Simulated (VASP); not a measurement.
# LiGa (I4_1/amd) in VASP: notebook

The runs below take LiGa through single point, with PBEsol.

All numbers are computed with VASP 6.6.1; they aren't measurements. Logs are shortened: lines on timing, memory, paths and dates and some standing lists are left out, and cuts for length are marked.

### Step 1. The cell of the first run

The structure is tetragonal, space group I4_1/amd (No. 141). Conventional cell: a = 4.362 Å, b = 4.362 Å, c = 6.046 Å, α = 90.00°, β = 90.00°, γ = 90.00°. Within 3.5 Å of Li (site symmetry -4m2) lie 10 Ga at 2.65 to 3.08 Å and 4 Li at 2.65 Å. Ga (site symmetry -4m2) has 10 Li at 2.65 to 3.08 Å and 4 Ga at 2.65 Å within 3.5 Å.

### Step 2. Single point, PBEsol (zz strain of -2 %)

Contents of INCAR:

```
PREC = Accurate
ENCUT = 520
EDIFF = 1E-7
ISMEAR = -1
SIGMA = 0.05
LREAL = False
LASPH = True
NELM = 80
ALGO = Normal
ISIF = 2
LWAVE = False
LCHARG = False
GGA = PS
NBANDS = 24
```

Contents of KPOINTS:

```
regular mesh
0
Gamma
  12 12 12
```

Contents of POSCAR:

```
LiGa
1.0
    0.0000000000      3.0845000000      3.0228100000
    3.0845000000      0.0000000000      3.0228100000
    3.0845000000      3.0845000000      0.0000000000
Li Ga
2 2
Direct
    0.0000000000      0.0000000000      0.0000000000
    0.2500000000      0.2500000000      0.2500000000
    0.5000000000      0.5000000000      0.5000000000
    0.7500000000      0.7500000000      0.7500000000
```

Potentials or basis: VASP PAW PBE potentials, release 64 (Li_sv, Ga_d).

Launch:

```
$ cat potpaw_PBE.64/Li_sv/POTCAR potpaw_PBE.64/Ga_d/POTCAR > POTCAR
$ mpirun -np 1 vasp_std > vasp.out
```

OUTCAR:

```text
PREC = Accurate
   ENCUT = 520
   EDIFF = 1E-7
   ISMEAR = -1
   LREAL = False
   LASPH = True
   NELM = 80
   ISIF = 2
   GGA = PS

 ion  position               nearest neighbor table
   1  0.000  0.000  0.000-   4 2.65   4 2.65   4 2.65   4 2.65
   2  0.250  0.250  0.250-   3 2.65   3 2.65   3 2.65   3 2.65
   3  0.500  0.500  0.500-   2 2.65   4 2.65   2 2.65   2 2.65   4 2.65   2 2.65   4 2.65   4 2.65

   4  0.750  0.750  0.750-   3 2.65   1 2.65   3 2.65   1 2.65   3 2.65   3 2.65   1 2.65   1 2.65

  LATTYP: Found a body centered tetragonal cell.
 ALAT       =     4.3621417331
 C/A-ratio  =     1.3859292911

  Lattice vectors:

 A1 = (   0.0000000000,  -3.0845000000,  -3.0228100000)
 A2 = (   0.0000000000,   3.0845000000,  -3.0228100000)
 A3 = (   3.0845000000,   0.0000000000,   3.0228100000)

Analysis of symmetry for initial positions (statically):
=====================================================================
 Subroutine PRICEL returns:
 Original cell was already a primitive cell.

 Routine SETGRP: Setting up the symmetry group for a
 body centered tetragonal supercell.

 Subroutine GETGRP returns: Found 16 space group operations
 (whereof  8 operations were pure point group operations)
 out of a pool of 16 trial point group operations.

The static configuration has the point symmetry D_2d.
 The point group associated with its full space group is D_4h.

Analysis of symmetry for dynamics (positions and initial velocities):
=====================================================================
 Subroutine PRICEL returns:
 Original cell was already a primitive cell.

 Routine SETGRP: Setting up the symmetry group for a
 body centered tetragonal supercell.

 Subroutine GETGRP returns: Found 16 space group operations
 (whereof  8 operations were pure point group operations)
 out of a pool of 16 trial point group operations.

The dynamic configuration has the point symmetry D_2d.
 The point group associated with its full space group is D_4h.

 Subroutine INISYM returns: Found 16 space group operations
 (whereof  8 operations are pure point group operations),
 and found     1 'primitive' translations

----------------------------------------------------------------------------------------

                                     Primitive cell
[... 91 lines left out ...]
   LSORBIT =      F    spin-orbit coupling
   LASPH  =      T    aspherical Exc in radial PAW
   ENCUT  =  520.0 eV  38.22 Ry    6.18 a.u.   8.03  8.03  8.11*2*pi/ulx,y,z
   NELM   =     80;   NELMIN=  2; NELMDL= -5     # of ELM steps
   EDIFF  = 0.1E-06   stopping-criterion for ELM
   LREAL  =      F    real-space projection
   EDIFFG = 0.1E-05   stopping-criterion for IOM
   NSW    =      0    number of steps for IOM
   IBRION =     -1    ionic relax: 0-MD 1-quasi-New 2-CG
   NFREE  =      0    steps in history (QN), initial steepest desc. (CG)
   ISIF   =      2    stress and relaxation
   ISYM   =      2    0-nonsym 1-usesym 2-fastsym
   POTIM  = 0.5000    time-step for ionic-motion
   TEBEG  =    0.0;   TEEND  =   0.0 temperature during run
   PSTRESS=    0.0 pullay stress
   NELECT =      32.0000    total number of electrons
   NUPDOWN=      -1.0000    fix difference up-down
   EMIN   =  10.00;   EMAX   =-10.00  energy-range for DOS
   EFERMI =   0.00;   METHOD = LEGACY
   ISMEAR =    -1;   SIGMA  =   0.05  broadening in eV -4-tet -1-fermi 0-gaus
   EFERMI_NEDOS =   21; number of points for ismear=-14 and -15
   IALGO  =     38    algorithm
   IMIX   =      4    mixing-type and parameters
     AMIX     =   0.40;   BMIX     =  1.00
     AMIX_MAG =   1.60;   BMIX_MAG =  1.00
  volume/ion in A,a.u.               =      14.38        97.04
  Fermi-wavevector in a.u.,A,eV,Ry     =   1.346443  2.544409 24.666127  1.812909
  Thomas-Fermi vector in A             =   2.474275
   LORBIT       =      0    0 simple, 1 ext, 2 COOP (PROOUT), +10 PAW based schemes
   GGA     = PS    functional components
   LHFCALC =     F    Hartree Fock is set to
   AEXX    =    0.0000 exact exchange contribution
   IVDW    =     0    specifies the selected vdW correction
   LEPSILON=     F    determine dielectric tensor
   LRPA    =     F    only Hartree local field effects (RPA)
 non-spin polarized calculation
  energy-cutoff  :      520.00
  volume of cell :       57.52
 maximum number of plane-waves:      1580
   NGX = 17   NGY = 17   NGZ = 17

 number of electron      31.9999961 magnetization

 Free energy of the ion-electron system (eV)
  ---------------------------------------------------
  ext. energy  EPLUGINS =         0.00000000
  ---------------------------------------------------
  free energy    TOTEN  =       -12.00620676 eV

  energy without entropy =      -12.00095042  energy(sigma->0) =      -12.00357859

 E-fermi :   5.6340     XC(G=0): -10.3367

 val. band max:        5.6002639780   @ k =   0.5000   0.0000   0.0000
 cond. band min:       5.6366884869   @ k =  -0.4167   0.3333   0.0000
 fundamental gap:      0.0364245089
 Fermi energy:         5.6340253534

 k-point     1 :       0.0000    0.0000    0.0000
  band No.  band energies     occupation
      1     -41.0674      2.00000
      2     -41.0069      2.00000
      3     -10.0088      2.00000
      4      -9.9999      2.00000
      5      -9.9999      2.00000
      6      -9.9822      2.00000
[... 637 lines left out ...]
     23      13.1420      0.00000
     24      16.0332      0.00000

 [... further k-points ...]

------------------------ aborting loop because EDIFF is reached ----------------------------------------

  FORCE on cell =-STRESS in cart. coord.  units (eV):
  Direction    XX          YY          ZZ          XY          YZ          ZX
  --------------------------------------------------------------------------------------
  -------------------------------------------------------------------------------------
  Total        0.1850400      0.1850400      0.3644633      0.0000000     -0.0000000      0.0000000
  in kB        5.1542544      5.1542544     10.1520548      0.0000000     -0.0000000      0.0000000
  external PRESSURE =       6.8201878 kB  Pullay stress =       0.0000000 kB

 VOLUME and BASIS-vectors are now :
 -----------------------------------------------------------------------------
  energy-cutoff  :      520.00
  volume of cell :       57.52
      direct lattice vectors                 reciprocal lattice vectors
     0.000000000  3.084500000  3.022810000    -0.162100827  0.162100827  0.165409007
     3.084500000  0.000000000  3.022810000     0.162100827 -0.162100827  0.165409007
     3.084500000  3.084500000  0.000000000     0.162100827  0.162100827 -0.165409007

 POSITION                                       TOTAL-FORCE (eV/Angst)
 -----------------------------------------------------------------------------------
      0.00000      0.00000      0.00000         0.000000      0.000000     -0.000000
      1.54225      1.54225      1.51141        -0.000000      0.000000     -0.000000
      3.08450      3.08450      3.02281         0.000000      0.000000      0.000000
      4.62675      4.62675      4.53422        -0.000000     -0.000000     -0.000000
 -----------------------------------------------------------------------------------
    total drift:                                0.000000     -0.000000      0.000000

  FREE ENERGIE OF THE ION-ELECTRON SYSTEM (eV)
  ---------------------------------------------------
  free  energy   TOTEN  =       -12.0062067624 eV

  energy  without entropy=      -12.0009504172  energy(sigma->0) =      -12.00357859
```

Wall time 4.2 min (1 thread of Intel Xeon 8259CL, shared host); peak memory 0.31 GiB.

What came out:

```
Free energy            : -12.0062 eV
Band gap on the k mesh : zero (bands 16 and 17 overlap by 0.57 eV)
```

Levels at points of the mesh, in eV from the Fermi level:
```
           k point  band 12  band 13  band 14  band 15  band 16  band 17  band 18  band 19  band 20  band 21
(0.00, 0.00, 0.00)   -15.33   -10.69     0.44     0.44     0.45     0.74     0.90     1.01     1.01     4.06
(0.50, 0.00, 0.00)   -15.32    -8.98    -6.47    -1.18    -1.03    -0.03     0.77     0.95     5.06     7.65
(0.50, 0.50, 0.00)   -15.31    -7.33    -7.33    -3.50    -3.50    -0.12    -0.12     7.53     7.53     7.90
(0.50, 0.00, 0.50)   -15.30    -7.43    -7.43    -3.39    -3.39     0.05     0.05     7.49     7.49     8.18
```

Caveat: the cell differs from its parent crystal (zz strain of -2 %); the cutoff is under 1.25 times the usual one of these potentials, so pressure, stress and relaxed cells hold a basis-set (Pulay) error; the PAW data sets were made with another functional, which shifts forces and pressure a little.

### Step 3. Single point, PBEsol (zz strain of -1 %)

Contents of INCAR:

```
SYSTEM = LiGa
PREC = Accurate
ENCUT = 520
EDIFF = 1E-6
ISMEAR = -1
SIGMA = 0.05
LREAL = .FALSE.
LASPH = .TRUE.
NELM = 60
ALGO = Normal
ISIF = 2
LWAVE = .FALSE.
LCHARG = .FALSE.
GGA = PS
NBANDS = 24
```

Contents of KPOINTS:

```
regular mesh
0
G
  12 12 12
  0 0 0
```

Edit POSCAR of step 2 so:

```diff
@@ -2,4 +2,4 @@
 1.0
-    0.0000000000      3.0845000000      3.0228100000
-    3.0845000000      0.0000000000      3.0228100000
+    0.0000000000      3.0845000000      3.0536550000
+    3.0845000000      0.0000000000      3.0536550000
     3.0845000000      3.0845000000      0.0000000000
```

Potentials or basis: VASP PAW PBE potentials, release 64 (Li_sv, Ga_d).

Launch:

```
$ cat potpaw_PBE.64/Li_sv/POTCAR potpaw_PBE.64/Ga_d/POTCAR > POTCAR
$ mpirun -np 1 vasp_std > vasp.out
```

It took 3.4 min on 1 thread of Intel Xeon 8259CL, shared host; peak memory 0.31 GiB.

The run converged. Its results:

```yaml
Free_energy: -12.0090 eV
Band_gap_on_the_k_mesh: zero (bands 16 and 17 overlap by 0.52 eV)
```

Levels at points of the mesh, in eV from the Fermi level:
```
           k point  band 12  band 13  band 14  band 15  band 16  band 17  band 18  band 19  band 20  band 21
(0.00, 0.00, 0.00)   -15.32   -10.64     0.44     0.44     0.45     0.66     0.94     0.99     0.99     4.12
(0.50, 0.00, 0.00)   -15.31    -8.94    -6.44    -1.13    -1.05    -0.05     0.82     0.90     5.01     7.67
(0.50, 0.50, 0.00)   -15.30    -7.33    -7.33    -3.43    -3.43    -0.07    -0.07     7.51     7.51     7.89
(0.50, 0.00, 0.50)   -15.29    -7.38    -7.38    -3.38    -3.38     0.01     0.01     7.51     7.51     8.00
```

Caveat: the cell differs from its parent crystal (zz strain of -1 %); the cutoff is under 1.25 times the usual one of these potentials, so pressure, stress and relaxed cells hold a basis-set (Pulay) error; the PAW data sets were made with another functional, which shifts forces and pressure a little.

### Step 4. Single point, PBEsol (zz strain of +1 %)

Contents of INCAR:

```
SYSTEM = LiGa
  ALGO = Normal
  EDIFF = 1E-6
  ENCUT = 520
  GGA = PS
  ISIF = 2
  ISMEAR = -1
  LASPH = .True.
  LCHARG = .False.
  LREAL = .False.
  LWAVE = .False.
  NBANDS = 24
  NELM = 80
  PREC = Accurate
  SIGMA = 0.05
```

Contents of KPOINTS:

```
k-points
0
Gamma
  12 12 12
  0 0 0
```

Edit POSCAR of step 3 so:

```diff
@@ -2,4 +2,4 @@
 1.0
-    0.0000000000      3.0845000000      3.0536550000
-    3.0845000000      0.0000000000      3.0536550000
+    0.0000000000      3.0845000000      3.1153450000
+    3.0845000000      0.0000000000      3.1153450000
     3.0845000000      3.0845000000      0.0000000000
```

Launch:

```
$ cat potpaw_PBE.64/Li_sv/POTCAR potpaw_PBE.64/Ga_d/POTCAR > POTCAR
$ mpirun -np 1 vasp_std > vasp.out
```

Wall time 5.6 min (1 thread of Intel Xeon 8259CL, shared host); peak memory 0.33 GiB.

The run converged. Its results:

```yaml
Free_energy: -12.0075 eV
Band_gap_on_the_k_mesh: zero (bands 16 and 17 overlap by 0.57 eV)
```

Levels at points of the mesh, in eV from the Fermi level:
| k point | band 12 | band 13 | band 14 | band 15 | band 16 | band 17 | band 18 | band 19 | band 20 | band 21 |
| --- | --- | --- | --- | --- | --- | --- | --- | --- | --- | --- |
| (0.00, 0.00, 0.00) | -15.28 | -10.50 | 0.46 | 0.47 | 0.47 | 0.53 | 0.98 | 0.98 | 1.03 | 4.04 |
| (0.50, 0.00, 0.00) | -15.27 | -8.82 | -6.34 | -1.08 | -1.01 | -0.10 | 0.86 | 0.92 | 4.95 | 7.60 |
| (0.50, 0.50, 0.00) | -15.25 | -7.30 | -7.30 | -3.27 | -3.27 | 0.03 | 0.03 | 7.48 | 7.48 | 7.89 |
| (0.50, 0.00, 0.50) | -15.25 | -7.26 | -7.26 | -3.32 | -3.32 | -0.05 | -0.05 | 7.39 | 7.39 | 7.88 |

Caveat: the cell differs from its parent crystal (zz strain of +1 %); the cutoff is under 1.25 times the usual one of these potentials, so pressure, stress and relaxed cells hold a basis-set (Pulay) error; the PAW data sets were made with another functional, which shifts forces and pressure a little.

### Step 5. Summary

```csv
cell,gap on the mesh (eV)
"a = 4.319, b = 4.319, c = 4.362 Å, angles 59.7, 59.7, 60.7°, 4 atoms",none
"a = 4.340, b = 4.340, c = 4.362 Å, angles 59.8, 59.8, 60.3°, 4 atoms",none
"a = 4.384, b = 4.384, c = 4.362 Å, angles 60.2, 60.2, 59.7°, 4 atoms",none
```

Alike in all rows: task single point; level PBEsol; potentials or basis VASP PAW PBE potentials, release 64 (Li_sv, Ga_d); no spin polarisation; k mesh 12 × 12 × 12; cutoff (eV) 520; smearing fermi-dirac 0.05 eV.

Caveats: the cutoff is under 1.25 times the usual one of these potentials, so pressure, stress and relaxed cells hold a basis-set (Pulay) error; the PAW data sets were made with another functional, which shifts forces and pressure a little.

Total energies depend on the potentials used, so only differences within one code and one set of settings carry meaning.
